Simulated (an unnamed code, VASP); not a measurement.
# AlRu in two plane-wave programs, part 2 of 2

Aim: how closely do two programs agree when they are given the same cell, functional and k mesh? The cell is taken from a series of runs on this material, whose earlier steps may have relaxed, scaled, displaced or heated it; both programs get it as it stands.

VASP 6.6.1 and the unnamed code.

So far: The structure; the unnamed code: zone-centre phonons, PBEsol.

### Step 3. VASP: zone-centre phonons, PBEsol

Level of this step: PBEsol; plane waves and PAW (Al, Ru_pv) (VASP).

The same cell, functional, mesh and smearing now go to VASP, with its own data sets.

Lines of VASP's logs that name or quote its potential files are left out.

INCAR reads:

```
SYSTEM = AlRu
PREC = Accurate
ENCUT = 500
EDIFF = 1E-08
NELM = 120
ISMEAR = 1
SIGMA = 0.2
LREAL = .FALSE.
ALGO = Normal
GGA = PS
NBANDS = 14
LASPH = .TRUE.
LORBIT = 11
LWAVE = .FALSE.
LCHARG = .FALSE.
ISIF = 2
IBRION = 8
GGA_COMPAT = .FALSE.
KPAR = 2
```

POSCAR reads:

```
AlRu
1.0
    2.9760064514      0.0000000000      0.0000000000
    0.0000000000      2.9760064514      0.0000000000
    0.0000000000      0.0000000000      2.9760064514
Al Ru
1 1
Direct
    0.0000000000      0.0000000000      0.0000000000
    0.5000000000      0.5000000000      0.5000000000
```

KPOINTS reads:

```
Automatic mesh
0
Gamma
16 16 16
0 0 0
```

Potentials, in the order of the species: Al and Ru_pv (PBE family, release 64).

Run with:

```console
$ mpirun -np 2 vasp_std
```

Numbers of over 12 decimals in the logs are rounded to 6 here.

Output:

```text
[banner, memory and clock lines left out]
running    2 mpi-ranks, on    1 nodes
 distrk:  each k-point on    1 cores,    2 groups
 distr:  one band on    1 cores,    1 groups

 POSCAR found type information on POSCAR AlRu
 POSCAR found :  2 types and       2 ions
|                                                                             |
|               ----> ADVICE to this user running VASP <----                  |
|                                                                             |
|     You enforced a specific xc type in the INCAR file but a different       |
|     [... a line on the potential file left out ...]
|     I HOPE YOU KNOW WHAT YOU ARE DOING!                                     |
|                                                                             |

 LDA part: xc-table for (Slater+PW92), standard interpolation
 POSCAR, INCAR and KPOINTS ok, starting setup
 FFT: planning ... GRIDC
 FFT: planning ... GRID_SOFT
 FFT: planning ... GRID
 WAVECAR not read
 entering main loop
       N       E                     dE             d eps       ncg     rms          rms(c)
DAV:   1     0.110685515259E+03    0.11069E+03   -0.92088E+03  4740   0.109E+03
DAV:   2    -0.144879656450E+02   -0.12517E+03   -0.11972E+03  5130   0.313E+02
DAV:   3    -0.163011582102E+02   -0.18132E+01   -0.18047E+01  5598   0.400E+01
DAV:   4    -0.163159993273E+02   -0.14841E-01   -0.14838E-01  5854   0.368E+00
DAV:   5    -0.163162750216E+02   -0.27569E-03   -0.27568E-03  5884   0.434E-01    0.136E+01
DAV:   6    -0.156167661504E+02    0.69951E+00   -0.30650E+00  4740   0.201E+01    0.244E+00
DAV:   7    -0.155368180748E+02    0.79948E-01   -0.23933E-01  4986   0.580E+00    0.216E+00
DAV:   8    -0.155179576232E+02    0.18860E-01   -0.22766E-02  5772   0.120E+00    0.214E-01
DAV:   9    -0.155177311889E+02    0.22643E-03   -0.68283E-04  5766   0.176E-01    0.142E-01
DAV:  10    -0.155177209112E+02    0.10278E-04   -0.37184E-05  5982   0.709E-02    0.164E-02
DAV:  11    -0.155177189914E+02    0.19199E-05   -0.46979E-06  5928   0.262E-02    0.650E-03
DAV:  12    -0.155177185371E+02    0.45424E-06   -0.10438E-07  5744   0.325E-03    0.298E-04
DAV:  13    -0.155177185494E+02   -0.12242E-07   -0.24331E-09  4320   0.433E-04    0.106E-04
DAV:  14    -0.155177185532E+02   -0.38506E-08   -0.31052E-10  4128   0.152E-04
   1 F= -.15517719E+02 E0= -.15517284E+02  d E =-.130516E-02
 Linear response reoptimize wavefunctions to high precision
DAV:   1    -0.155177185533E+02   -0.79808E-10   -0.65486E-11  4422   0.567E-05
 Linear response DOF=           2
 Linear response progress:
  Degree of freedom:   1/  2
       N       E                     dE             d eps       ncg     rms          rms(c)
RMM:   1    -0.662270344697E-02   -0.66227E-02    0.39767E-03 21029   0.111E+00
RMM:   2    -0.612819706370E-02    0.49451E-03   -0.42751E-04 17145   0.149E-01    0.610E-02
RMM:   3    -0.607925774013E-02    0.48939E-04   -0.16368E-04 16722   0.789E-02    0.292E-02
RMM:   4    -0.614961272538E-02   -0.70355E-04   -0.82451E-05 17853   0.530E-02    0.720E-03
RMM:   5    -0.615502135356E-02   -0.54086E-05   -0.25447E-06 17171   0.149E-02    0.182E-03
RMM:   6    -0.615789215728E-02   -0.28708E-05   -0.19913E-07 19444   0.389E-03    0.831E-04
RMM:   7    -0.615674936432E-02    0.11428E-05   -0.19487E-08 18258   0.111E-03    0.117E-04
RMM:   8    -0.615701932684E-02   -0.26996E-06   -0.39508E-09 19330   0.312E-04    0.739E-05
RMM:   9    -0.615711810035E-02   -0.98774E-07   -0.18948E-09 20547   0.102E-04    0.326E-05
RMM:  10    -0.615712570830E-02   -0.76079E-08   -0.16675E-09 21075   0.367E-05    0.244E-06
 first order change of Fermi-energy  -0.20882E-03
 force on displaced ion       1 direction 1 :  -8.176   0.000  -0.000
 Linear response progress:
  Degree of freedom:   2/  2
       N       E                     dE             d eps       ncg     rms          rms(c)
RMM:   1    -0.542966998850E+00   -0.54297E+00    0.37191E+00 11957   0.642E+01
RMM:   2    -0.651015502528E+00   -0.10805E+00   -0.11793E-01 16872   0.305E+00    0.162E-01
RMM:   3    -0.651065403879E+00   -0.49901E-04   -0.20830E-03 19663   0.359E-01    0.913E-02
RMM:   4    -0.650420044558E+00    0.64536E-03   -0.23749E-04 19726   0.147E-01    0.223E-02
RMM:   5    -0.650334899139E+00    0.85145E-04   -0.19902E-05 20877   0.374E-02    0.985E-03
RMM:   6    -0.650273386398E+00    0.61513E-04   -0.22498E-06 21564   0.117E-02    0.125E-03
RMM:   7    -0.650271718939E+00    0.16675E-05   -0.26361E-07 21645   0.271E-03    0.397E-04
RMM:   8    -0.650271999270E+00   -0.28033E-06   -0.27341E-07 22111   0.110E-03    0.189E-04
RMM:   9    -0.650272982152E+00   -0.98288E-06   -0.17230E-07 22641   0.594E-04    0.748E-05
RMM:  10    -0.650274310910E+00   -0.13288E-05   -0.12501E-07 23460   0.369E-04    0.123E-05
RMM:  11    -0.650274210823E+00    0.10009E-06   -0.84626E-08 24201   0.246E-04    0.458E-06
RMM:  12    -0.650274176781E+00    0.34041E-07   -0.57774E-08 24139   0.201E-04    0.200E-06
RMM:  13    -0.650274152198E+00    0.24584E-07   -0.52964E-08 25124   0.175E-04    0.103E-06
RMM:  14    -0.650274160170E+00   -0.79723E-08   -0.44228E-08 24248   0.162E-04    0.606E-07
 first order change of Fermi-energy   0.21513E-02
 force on displaced ion       2 direction 1 :  -8.175  -0.000   0.000
 Linear response finished
```

OUTCAR, selected parts (step 3):

```text
ion  position               nearest neighbor table
   1  0.000  0.000  0.000-   2 2.58   2 2.58   2 2.58   2 2.58   2 2.58   2 2.58   2 2.58   2 2.58

  LATTYP: Found a simple cubic cell.
 ALAT       =     2.9760064514

 Subroutine GETGRP returns: Found 48 space group operations
 (whereof 48 operations were pure point group operations)

The static configuration has the point symmetry O_h .

 Found    165 irreducible k-points:

   k-points           NKPTS =    165   k-points in BZ     NKDIM =    165   number of bands    NBANDS=     14

   dimension x,y,z NGX =    24 NGY =   24 NGZ =   24
   dimension x,y,z NGXF=    48 NGYF=   48 NGZF=   48

   ENCUT  =  500.0 eV  36.75 Ry    6.06 a.u.   5.43  5.43  5.43*2*pi/ulx,y,z

   NELECT =      17.0000    total number of electrons

 k-points in reciprocal lattice and weights: Automatic mesh
   0.00000000  0.00000000  0.00000000       0.000
   0.06250000  0.00000000  0.00000000       0.001
   0.12500000  0.00000000  0.00000000       0.001
   0.18750000  0.00000000  0.00000000       0.001
   0.25000000  0.00000000  0.00000000       0.001
   0.31250000  0.00000000  0.00000000       0.001
   0.37500000  0.00000000  0.00000000       0.001
   0.43750000  0.00000000  0.00000000       0.001
   0.50000000  0.00000000  0.00000000       0.001
[...]
0.50000000  0.50000000  0.43750000       0.001
   0.50000000  0.50000000  0.50000000       0.000

 average (electrostatic) potential at core
       1 -68.0392       2 -67.8070

  Total        0.0181007      0.0181007      0.0181007      0.0000000      0.0000000     -0.0000000
  in kB        1.1002818      1.1002818      1.1002818      0.0000000      0.0000000     -0.0000000
  external PRESSURE =       1.1002818 kB  Pullay stress =       0.0000000 kB

  energy-cutoff  :      500.00
  volume of cell :       26.36
      direct lattice vectors                 reciprocal lattice vectors
     2.976006451  0.000000000  0.000000000     0.336020777  0.000000000  0.000000000
     0.000000000  2.976006451  0.000000000     0.000000000  0.336020777  0.000000000
     0.000000000  0.000000000  2.976006451     0.000000000  0.000000000  0.336020777

 POSITION                                       TOTAL-FORCE (eV/Angst)
 -----------------------------------------------------------------------------------
      0.00000      0.00000      0.00000         0.000000      0.000000      0.000000
      1.48800      1.48800      1.48800         0.000000      0.000000      0.000000
 -----------------------------------------------------------------------------------
    total drift:                                0.000000     -0.000000     -0.000000

 Eigenvectors and eigenvalues of the dynamical matrix
 ----------------------------------------------------

   1 f  =    9.686673 THz    60.863160 2PiTHz  323.112621 cm-1    40.060841 meV
             X         Y         Z           dx          dy          dz
      0.000000  0.000000  0.000000    -0.000000   -0.888440   -0.000000
      1.488003  1.488003  1.488003     0.000000    0.458993    0.000000

   2 f  =    9.686673 THz    60.863160 2PiTHz  323.112621 cm-1    40.060841 meV
             X         Y         Z           dx          dy          dz
      0.000000  0.000000  0.000000    -0.000000   -0.000000    0.888440
      1.488003  1.488003  1.488003     0.000000    0.000000   -0.458993

   3 f  =    9.686673 THz    60.863160 2PiTHz  323.112621 cm-1    40.060841 meV
             X         Y         Z           dx          dy          dz
      0.000000  0.000000  0.000000     0.888440   -0.000000    0.000000
      1.488003  1.488003  1.488003    -0.458993    0.000000    0.000000

   4 f/i=    0.000364 THz     0.002288 2PiTHz    0.012144 cm-1     0.001506 meV
             X         Y         Z           dx          dy          dz
      0.000000  0.000000  0.000000    -0.380545   -0.256632   -0.000000
      1.488003  1.488003  1.488003    -0.736593   -0.496745    0.000000

   5 f/i=    0.000364 THz     0.002288 2PiTHz    0.012144 cm-1     0.001506 meV
             X         Y         Z           dx          dy          dz
      0.000000  0.000000  0.000000     0.000000    0.000000   -0.458993
      1.488003  1.488003  1.488003    -0.000000    0.000000   -0.888440

   6 f/i=    0.000364 THz     0.002288 2PiTHz    0.012144 cm-1     0.001506 meV
             X         Y         Z           dx          dy          dz
      0.000000  0.000000  0.000000    -0.256632    0.380545    0.000000
      1.488003  1.488003  1.488003    -0.496745    0.736593    0.000000

 ELASTIC MODULI CONTR FROM IONIC RELAXATION (kBar)
 Direction    XX          YY          ZZ          XY          YZ          ZX
 --------------------------------------------------------------------------------
 XX           0.0000      0.0000      0.0000      0.0000      0.0000      0.0000
 YY           0.0000      0.0000      0.0000      0.0000      0.0000      0.0000
 ZZ           0.0000      0.0000      0.0000      0.0000      0.0000      0.0000
 XY           0.0000      0.0000      0.0000      0.0000      0.0000      0.0000
 YZ           0.0000      0.0000      0.0000      0.0000      0.0000      0.0000
 ZX           0.0000      0.0000      0.0000      0.0000      0.0000      0.0000
 --------------------------------------------------------------------------------
```

### Step 4. Side by side

Known differences besides the potentials themselves: VASP's run holds the zone centre alone; the data sets hold 19 valence electrons in the unnamed code (on its PAW soft_1 files) and 17 in VASP; the cutoff is 420 eV in the unnamed code and 500 eV in VASP; the unnamed code makes its cores anew for this functional, VASP keeps those of its PBE data sets. Total energies have different zeros and are not compared.

Both answers:

| quantity | unnamed code | VASP | difference |
| --- | --- | --- | --- |
| optical mode 1 to 3 (cm⁻¹) | 321.5 | 323.1 | -0.51 % |

Modes are paired by rising frequency, not by their patterns, so a pair may set unlike modes beside each other; they are those without the splitting of longitudinal modes.

### Step 5. Summary of results

```json
{
 "r.m.s. difference of the optical zone-centre modes, each program's sorted by frequency (zone-centre phonons, PBEsol)": "1.6 cm⁻¹",
 "difference in optical mode 1 to 3 (zone-centre phonons, PBEsol)": "-0.5 %"
}
```

In words: The r.m.s. difference of the optical zone-centre modes, each program's sorted by frequency is 1.6 cm⁻¹ (zone-centre phonons, PBEsol). The data sets hold unlike numbers of valence electrons (19 in the unnamed code and 17 in VASP), so part of the differences may come from the potentials. Among the rows given in per cent, the largest difference of the zone-centre phonons, PBEsol pair is in optical mode 1 to 3, -0.5 %. Such differences can come from data sets, numerical settings and the points named under the comparisons, not from the functional's error against experiment.

[Lines on the potential files, build, host, timing and source positions are cut from VASP's logs without a mark.]

[Logs are printed without paths, hosts, clocks, repeated set-up lines and the standing remarks that a program may print on its own settings, such as how far it seeks lower states.]

[Hosts, paths, dates, database ids (printed as entryN), source tags and the programs' standing remarks are cut or masked in the printed files.]

[VASP runs that did not converge can be left out without a line of their own.]
